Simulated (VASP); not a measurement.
# Cr3Cu (Pm-3m) in VASP: reference runs

Aim: a first look at Cr3Cu with PBE, on the cell as given and on a disturbed one, then over a range of volumes.

All numbers are computed with VASP 6.6.1; they aren't measurements. Logs are shortened: lines on timing, memory, paths and dates and some standing lists are left out, and cuts for length are marked.

### Step 1. The crystal as given

It takes space group Pm-3m (No. 221, cubic). Conventional cell: a = 3.602 Å, b = 3.602 Å, c = 3.602 Å, α = 90.00°, β = 90.00°, γ = 90.00°. Around Cu (site symmetry m-3m) lie 12 Cr at 2.55 Å. Around Cr (site symmetry 4/mmm) lie 4 Cu at 2.55 Å and 8 Cr at 2.55 Å.

The cell comes from a database or a generator and needn't be the stable form of this composition.

### Step 2. Single point, PBE, collinear spin, ferromagnetic start

Contents of INCAR:

```
PREC = Accurate
ENCUT = 520
EDIFF = 1E-7
ISMEAR = -1
SIGMA = 0.05
LREAL = False
LASPH = True
NELM = 120
ALGO = Normal
ISIF = 2
LWAVE = False
LCHARG = False
ISPIN = 2
MAGMOM = 0.6 3 3 3
LORBIT = 11
LMAXMIX = 4
GGA = PE
NBANDS = 36
```

Contents of KPOINTS:

```
Automatic mesh
0
Gamma
  7 7 7
```

Contents of POSCAR:

```
Cr3Cu
1.0
    3.6019180000      0.0000000000      0.0000000000
    0.0000000000      3.6019180000      0.0000000000
    0.0000000000      0.0000000000      3.6019180000
Cu Cr
1 3
Direct
    0.0000000000      0.0000000000      0.0000000000
    0.5000000000      0.5000000000      0.0000000000
    0.5000000000      0.0000000000      0.5000000000
    0.0000000000      0.5000000000      0.5000000000
```

Potentials or basis: VASP PAW PBE potentials, release 64 (Cu, Cr_pv).

Command:

```bash
> cat potpaw_PBE.64/Cu/POTCAR potpaw_PBE.64/Cr_pv/POTCAR > POTCAR
> mpirun -np 1 vasp_std > vasp.out
```

OUTCAR:

```text
PREC = Accurate
   ENCUT = 520
   EDIFF = 1E-7
   ISMEAR = -1
   LREAL = False
   LASPH = True
   NELM = 120
   ISIF = 2
   ISPIN = 2
   LORBIT = 11
   GGA = PE

 ion  position               nearest neighbor table
   1  0.000  0.000  0.000-   2 2.55   3 2.55   4 2.55   3 2.55   4 2.55   2 2.55   4 2.55   4 2.55
                             2 2.55   3 2.55   3 2.55   2 2.55
   2  0.500  0.500  0.000-   1 2.55   3 2.55   4 2.55   3 2.55   4 2.55   1 2.55   3 2.55   3 2.55
                             1 2.55   4 2.55   4 2.55   1 2.55
   3  0.500  0.000  0.500-   1 2.55   2 2.55   4 2.55   1 2.55   2 2.55   2 2.55   4 2.55   2 2.55
                             1 2.55   4 2.55   1 2.55   4 2.55
   4  0.000  0.500  0.500-   1 2.55   2 2.55   3 2.55   1 2.55   2 2.55   1 2.55   3 2.55   1 2.55
                             2 2.55   3 2.55   2 2.55   3 2.55

  LATTYP: Found a simple cubic cell.
 ALAT       =     3.6019180000

  Lattice vectors:

 A1 = (   3.6019180000,   0.0000000000,   0.0000000000)
 A2 = (   0.0000000000,   3.6019180000,   0.0000000000)
 A3 = (   0.0000000000,   0.0000000000,   3.6019180000)

Analysis of symmetry for initial positions (statically):
=====================================================================
 Subroutine PRICEL returns:
 Original cell was already a primitive cell.

 Routine SETGRP: Setting up the symmetry group for a
 simple cubic supercell.

 Subroutine GETGRP returns: Found 48 space group operations
 (whereof 48 operations were pure point group operations)
 out of a pool of 48 trial point group operations.

The static configuration has the point symmetry O_h .

Analysis of symmetry for dynamics (positions and initial velocities):
=====================================================================
 Subroutine PRICEL returns:
 Original cell was already a primitive cell.

 Routine SETGRP: Setting up the symmetry group for a
 simple cubic supercell.

 Subroutine GETGRP returns: Found 48 space group operations
 (whereof 48 operations were pure point group operations)
 out of a pool of 48 trial point group operations.

The dynamic configuration has the point symmetry O_h .

Analysis of structural, dynamic, and magnetic symmetry:
=====================================================================
 Subroutine PRICEL returns:
 Original cell was already a primitive cell.

 Routine SETGRP: Setting up the symmetry group for a
 simple cubic supercell.

 Subroutine GETGRP returns: Found 48 space group operations
 (whereof 48 operations were pure point group operations)
 out of a pool of 48 trial point group operations.

The overall configuration has the point symmetry O_h .

 Subroutine INISYM returns: Found 48 space group operations
 (whereof 48 operations are pure point group operations),
 and found     1 'primitive' translations

----------------------------------------------------------------------------------------

                                     Primitive cell

  volume of cell :      46.7306

  direct lattice vectors                    reciprocal lattice vectors
     3.601918000  0.000000000  0.000000000     0.277629863  0.000000000  0.000000000
     0.000000000  3.601918000  0.000000000     0.000000000  0.277629863  0.000000000
     0.000000000  0.000000000  3.601918000     0.000000000  0.000000000  0.277629863

  length of vectors
     3.601918000  3.601918000  3.601918000     0.277629863  0.277629863  0.277629863

  position of ions in fractional coordinates (direct lattice)
     0.000000000  0.000000000  0.000000000
     0.500000000  0.500000000  0.000000000
     0.500000000  0.000000000  0.500000000
     0.000000000  0.500000000  0.500000000

  ion indices of the primitive-cell ions
   primitive index   ion index
                 1           1
                 2           2
                 3           3
                 4           4

----------------------------------------------------------------------------------------

 KPOINTS: Automatic mesh

Automatic generation of k-mesh.
 Grid dimensions read from file:
 generate k-points for:    7    7    7

 Generating k-lattice:

  Cartesian coordinates                     Fractional coordinates (reciprocal lattice)
     0.039661409  0.000000000  0.000000000     0.142857143  0.000000000  0.000000000
     0.000000000  0.039661409  0.000000000     0.000000000  0.142857143  0.000000000
     0.000000000  0.000000000  0.039661409     0.000000000  0.000000000  0.142857143

  Length of vectors
     0.039661409  0.039661409  0.039661409

  Shift w.r.t. Gamma in fractional coordinates (k-lattice)
     0.000000000  0.000000000  0.000000000

 Subroutine IBZKPT returns following result:
 ===========================================

 Found     20 irreducible k-points:

 Following reciprocal coordinates:
            Coordinates               Weight
  0.000000  0.000000  0.000000      1.000000
  0.142857  0.000000  0.000000      6.000000
  0.285714  0.000000  0.000000      6.000000
  0.428571  0.000000  0.000000      6.000000
  0.142857  0.142857  0.000000     12.000000
  0.285714  0.142857  0.000000     24.000000
[... 12 lines left out ...]
  0.428571  0.428571  0.285714     24.000000
  0.428571  0.428571  0.428571      8.000000
   k-points           NKPTS =     20   k-points in BZ     NKDIM =     20   number of bands    NBANDS=     36
   number of dos      NEDOS =    301   number of ions     NIONS =      4
   total plane-waves  NPLWV =  21952
   dimension x,y,z NGX =    28 NGY =   28 NGZ =   28
   dimension x,y,z NGXF=    56 NGYF=   56 NGZF=   56
   ions per type =               1   3
   NGX,Y,Z   is equivalent  to a cutoff of  12.92, 12.92, 12.92 a.u.
   NGXF,Y,Z  is equivalent  to a cutoff of  25.85, 25.85, 25.85 a.u.
 SYSTEM =  unknown system
   PREC   = accura    normal or accurate (medium, high low for compatibility)
   ISTART =      0    job   : 0-new  1-cont  2-samecut
   ICHARG =      2    charge: 1-file 2-atom 10-const
   ISPIN  =      2    spin polarized calculation?
   LNONCOLLINEAR =      F non collinear calculations
   LSORBIT =      F    spin-orbit coupling
   LASPH  =      T    aspherical Exc in radial PAW
   ENCUT  =  520.0 eV  38.22 Ry    6.18 a.u.   6.70  6.70  6.70*2*pi/ulx,y,z
   NELM   =    120;   NELMIN=  2; NELMDL= -5     # of ELM steps
   EDIFF  = 0.1E-06   stopping-criterion for ELM
   LREAL  =      F    real-space projection
   EDIFFG = 0.1E-05   stopping-criterion for IOM
   NSW    =      0    number of steps for IOM
   IBRION =     -1    ionic relax: 0-MD 1-quasi-New 2-CG
   NFREE  =      0    steps in history (QN), initial steepest desc. (CG)
   ISIF   =      2    stress and relaxation
   ISYM   =      2    0-nonsym 1-usesym 2-fastsym
   POTIM  = 0.5000    time-step for ionic-motion
   TEBEG  =    0.0;   TEEND  =   0.0 temperature during run
   PSTRESS=    0.0 pullay stress
   NELECT =      47.0000    total number of electrons
   NUPDOWN=      -1.0000    fix difference up-down
   EMIN   =  10.00;   EMAX   =-10.00  energy-range for DOS
   EFERMI =   0.00;   METHOD = LEGACY
   ISMEAR =    -1;   SIGMA  =   0.05  broadening in eV -4-tet -1-fermi 0-gaus
   EFERMI_NEDOS =   21; number of points for ismear=-14 and -15
   IALGO  =     38    algorithm
   IMIX   =      4    mixing-type and parameters
     AMIX     =   0.40;   BMIX     =  1.00
     AMIX_MAG =   1.60;   BMIX_MAG =  1.00
  volume/ion in A,a.u.               =      11.68        78.84
  Fermi-wavevector in a.u.,A,eV,Ry     =   1.640238  3.099601 36.604867  2.690382
  Thomas-Fermi vector in A             =   2.730910
   LORBIT       =     11    0 simple, 1 ext, 2 COOP (PROOUT), +10 PAW based schemes
   GGA     = PE    functional components
   LHFCALC =     F    Hartree Fock is set to
   AEXX    =    0.0000 exact exchange contribution
   IVDW    =     0    specifies the selected vdW correction
   LEPSILON=     F    determine dielectric tensor
   LRPA    =     F    only Hartree local field effects (RPA)
 spin polarized calculation
  energy-cutoff  :      520.00
  volume of cell :       46.73
 maximum number of plane-waves:      1274
 NGX is ok and might be reduce to    28
   NGX = 13   NGY = 13   NGZ = 13

 number of electron      46.9999956 magnetization       0.0010470

 number of electron      46.9999956 magnetization      -0.0001690

 Free energy of the ion-electron system (eV)
  ---------------------------------------------------
  ext. energy  EPLUGINS =         0.00000000
  ---------------------------------------------------
  free energy    TOTEN  =       -31.14233503 eV

  energy without entropy =      -31.11980483  energy(sigma->0) =      -31.13106993

 E-fermi :   9.9275     XC(G=0): -13.4120

 val. band max:        9.8703171357   @ k =   0.2857   0.1429   0.1429
 cond. band min:      10.0112966510   @ k =   0.4286   0.0000   0.0000
 fundamental gap:      0.1409795154
 Fermi energy:         9.9275011449

 spin component 1

 k-point     1 :       0.0000    0.0000    0.0000
  band No.  band energies     occupation
      1     -33.2090      1.00000
      2     -33.2090      1.00000
      3     -33.2090      1.00000
      4     -32.8631      1.00000
      5     -32.8631      1.00000
      6     -32.8631      1.00000
[... 749 lines left out ...]
     34      16.9941      0.00000
     35      17.3693      0.00000
 Fermi energy:         9.9275011449

 spin component 2

 k-point     1 :       0.0000    0.0000    0.0000
  band No.  band energies     occupation
      1     -33.2091      1.00000
      2     -33.2091      1.00000
      3     -33.2091      1.00000
      4     -32.8631      1.00000
      5     -32.8631      1.00000
      6     -32.8631      1.00000
[... 749 lines left out ...]
     34      16.9941      0.00000
     35      17.3692      0.00000
 [bands above 35 left out]

------------------------ aborting loop because EDIFF is reached ----------------------------------------

  FORCE on cell =-STRESS in cart. coord.  units (eV):
  Direction    XX          YY          ZZ          XY          YZ          ZX
  --------------------------------------------------------------------------------------
  -------------------------------------------------------------------------------------
  Total       -0.2597490     -0.2597490     -0.2597490      0.0000000      0.0000000      0.0000000
  in kB       -8.9055949     -8.9055949     -8.9055949      0.0000000      0.0000000      0.0000000
  external PRESSURE =      -8.9055949 kB  Pullay stress =       0.0000000 kB

 VOLUME and BASIS-vectors are now :
 -----------------------------------------------------------------------------
  energy-cutoff  :      520.00
  volume of cell :       46.73
      direct lattice vectors                 reciprocal lattice vectors
     3.601918000  0.000000000  0.000000000     0.277629863  0.000000000  0.000000000
     0.000000000  3.601918000  0.000000000     0.000000000  0.277629863  0.000000000
     0.000000000  0.000000000  3.601918000     0.000000000  0.000000000  0.277629863

 POSITION                                       TOTAL-FORCE (eV/Angst)
 -----------------------------------------------------------------------------------
      0.00000      0.00000      0.00000         0.000000      0.000000      0.000000
      1.80096      1.80096      0.00000         0.000000      0.000000      0.000000
      1.80096      0.00000      1.80096         0.000000      0.000000      0.000000
      0.00000      1.80096      1.80096         0.000000      0.000000      0.000000
 -----------------------------------------------------------------------------------
    total drift:                                0.000000      0.000000      0.000000

  FREE ENERGIE OF THE ION-ELECTRON SYSTEM (eV)
  ---------------------------------------------------
  free  energy   TOTEN  =       -31.1423350323 eV

  energy  without entropy=      -31.1198048266  energy(sigma->0) =      -31.13106993

 total charge

# of ion       s       p       d       tot
------------------------------------------
    1        0.552   0.597   9.065  10.215
    2        0.413   6.343   4.197  10.953
    3        0.413   6.343   4.197  10.953
    4        0.413   6.343   4.197  10.953
--------------------------------------------------
tot          1.790  19.628  21.656  43.074

 magnetization (x)

# of ion       s       p       d       tot
------------------------------------------
    1        0.000   0.000   0.000   0.000
    2       -0.000  -0.000  -0.000  -0.000
    3       -0.000  -0.000  -0.000  -0.000
    4       -0.000  -0.000  -0.000  -0.000
--------------------------------------------------
tot         -0.000  -0.000  -0.000  -0.000
```

Run time: 41 s. Hardware: 1 thread of Intel Xeon 6975P-C (Granite Rapids), shared host; peak memory 0.2 GiB.

What came out:

```
Free energy                                           : -31.1423 eV
Pressure                                              : -0.9 GPa
Band gap on the k mesh                                : none (metal or under the smearing width)
Net moment                                            : 0.00 μB per cell
Valence electrons inside the program's atomic spheres : Cu 10.21; Cr 10.95
```

Caveat: the starting moments collapsed, and a magnetic state may lie lower.

### Step 3. Single point, PBE, collinear spin, ferromagnetic start (atoms moved at random, drawn with an rms of 0.05 Å)

Changes to INCAR since step 2:

```diff
@@ -7,3 +7,3 @@
 LASPH = True
-NELM = 120
+NELM = 100
 ALGO = Normal
```

Contents of KPOINTS:

```
regular mesh
0
Gamma
  7 7 7
```

Contents of POSCAR:

```
Cr3Cu
1.0
    3.6019180000      0.0000000000      0.0000000000
    0.0000000000      3.6019180000      0.0000000000
    0.0000000000      0.0000000000      3.6019180000
Cu Cr
1 3
Direct
    0.0083020000     -0.0112610000     -0.0046310000
    0.4899690000      0.5082800000      0.0010460000
    0.5047260000     -0.0061060000      0.4981170000
   -0.0088060000      0.4923250000      0.4934650000
```

Potentials or basis: VASP PAW PBE potentials, release 64 (Cu, Cr_pv).

Command:

```bash
> cat potpaw_PBE.64/Cu/POTCAR potpaw_PBE.64/Cr_pv/POTCAR > POTCAR
> mpirun -np 1 vasp_std > vasp.out
```

Run time: 5.1 min. Hardware: 1 thread of Intel Xeon 6975P-C (Granite Rapids), shared host; peak memory 0.48 GiB.

Results (log left out):

```yaml
Free_energy: -31.0979 eV
Pressure: -0.4 GPa
Largest_force: 0.874 eV/Å
Band_gap_on_the_k_mesh: none (metal or under the smearing width)
Net_moment: 0.00 μB per cell
Valence_electrons_inside_the_program's_atomic_spheres: Cu 10.22; Cr 10.96
```

Forces in eV/Å, atoms in the order of the input:
```
Cu  -0.436  0.467  0.013
Cr   0.498 -0.705 -0.134
Cr  -0.216  0.175 -0.050
Cr   0.154  0.064  0.171
```

Stress tensor (GPa, compression positive):
```
-0.30 -0.54  0.01
-0.54 -0.33 -0.01
 0.01 -0.01 -0.61
```

Levels at points of the mesh, in eV from the Fermi level:
Spin up:
| k point | band 20 | band 21 | band 22 | band 23 | band 24 | band 25 | band 26 | band 27 | band 28 | band 29 |
| --- | --- | --- | --- | --- | --- | --- | --- | --- | --- | --- |
| (0.00, 0.00, 0.00) | -0.92 | -0.91 | 1.11 | 1.13 | 1.13 | 1.82 | 1.83 | 2.33 | 2.78 | 2.80 |
Spin down:
```csv
k point,band 22,band 23,band 24,band 25,band 26,band 27
"(0.00, 0.00, 0.00)",1.11,1.13,1.13,1.82,1.82,2.33
```

Caveat: the starting moments collapsed, and a magnetic state may lie lower.

### Step 4. Equation of state, PBE, collinear spin, ferromagnetic start, 10.98 Å³/atom (volume scaled by 0.94)

Contents of INCAR:

```
PREC     = Accurate       # precision mode
ENCUT    = 520            # plane-wave cutoff, eV
EDIFF    = 1E-7           # SCF threshold, eV
ISMEAR   = -1             # smearing method
SIGMA    = 0.05           # smearing width, eV
LREAL    = False          # projectors in reciprocal space
LASPH    = True           # aspherical terms in the spheres
NELM     = 120            # most SCF steps
ALGO     = Normal         # electronic algorithm
ISIF     = 2              # what is computed and relaxed
LWAVE    = False          # write WAVECAR
LCHARG   = False          # write CHGCAR
ISPIN    = 2              # spin polarisation
MAGMOM   = 0.6 3 3 3      # initial moments
LORBIT   = 11             # projections on sites
LMAXMIX  = 4              # l up to which the mixer works
GGA      = PE             # functional
NBANDS   = 36             # bands
```

Contents of KPOINTS:

```
Automatic mesh
0
Gamma
  7 7 7
```

Contents of POSCAR:

```
Cr3Cu
1.0
    3.5283888375      0.0000000000      0.0000000000
    0.0000000000      3.5283888375      0.0000000000
    0.0000000000      0.0000000000      3.5283888375
Cu Cr
1 3
Direct
    0.0000000000      0.0000000000      0.0000000000
    0.5000000000      0.5000000000      0.0000000000
    0.5000000000      0.0000000000      0.5000000000
    0.0000000000      0.5000000000      0.5000000000
```

Command:

```bash
> cat potpaw_PBE.64/Cu/POTCAR potpaw_PBE.64/Cr_pv/POTCAR > POTCAR
> mpirun -np 1 vasp_std > vasp.out
```

Run time: 38 s. Hardware: 1 thread of Intel Xeon 6975P-C (Granite Rapids), shared host; peak memory 0.19 GiB.

The run converged. Its results:

```
Free energy                                           : -31.0258 eV
Pressure                                              : 14.8 GPa
Band gap on the k mesh                                : none (metal or under the smearing width)
Net moment                                            : 0.00 μB per cell
Valence electrons inside the program's atomic spheres : Cu 10.32; Cr 11.08
```

Caveat: the starting moments collapsed, and a magnetic state may lie lower.

### Step 5. Equation of state, PBE, collinear spin, ferromagnetic start, 11.22 Å³/atom (volume scaled by 0.96)

Contents of INCAR:

```
SYSTEM = Cr3Cu
PREC = Accurate
ENCUT = 520
EDIFF = 1E-7
ISMEAR = -1
SIGMA = 0.05
LREAL = .FALSE.
LASPH = .TRUE.
NELM = 150
ALGO = Normal
ISIF = 2
LWAVE = .FALSE.
LCHARG = .FALSE.
ISPIN = 2
MAGMOM = 0.6 3 3 3
LORBIT = 11
LMAXMIX = 4
GGA = PE
NBANDS = 36
```

Contents of KPOINTS:

```
regular mesh
0
G
  7 7 7
  0 0 0
```

Contents of POSCAR:

```
Cr3Cu
1.0
    3.5532374649      0.0000000000      0.0000000000
    0.0000000000      3.5532374649      0.0000000000
    0.0000000000      0.0000000000      3.5532374649
Cu Cr
1 3
Direct
    0.0000000000      0.0000000000      0.0000000000
    0.5000000000      0.5000000000      0.0000000000
    0.5000000000      0.0000000000      0.5000000000
    0.0000000000      0.5000000000      0.5000000000
```

Command:

```bash
> cat potpaw_PBE.64/Cu/POTCAR potpaw_PBE.64/Cr_pv/POTCAR > POTCAR
> mpirun -np 1 vasp_std > vasp.out
```

It took 37 s on 1 thread of Intel Xeon 6975P-C (Granite Rapids), shared host; peak memory 0.19 GiB.

The run converged. Its results:

```
Free energy                                           : -31.0956 eV
Pressure                                              : 9.0 GPa
Band gap on the k mesh                                : none (metal or under the smearing width)
Net moment                                            : 0.00 μB per cell
Valence electrons inside the program's atomic spheres : Cu 10.28; Cr 11.04
```

Caveat: the starting moments collapsed, and a magnetic state may lie lower.

(Part 1 of 2 ends here.)
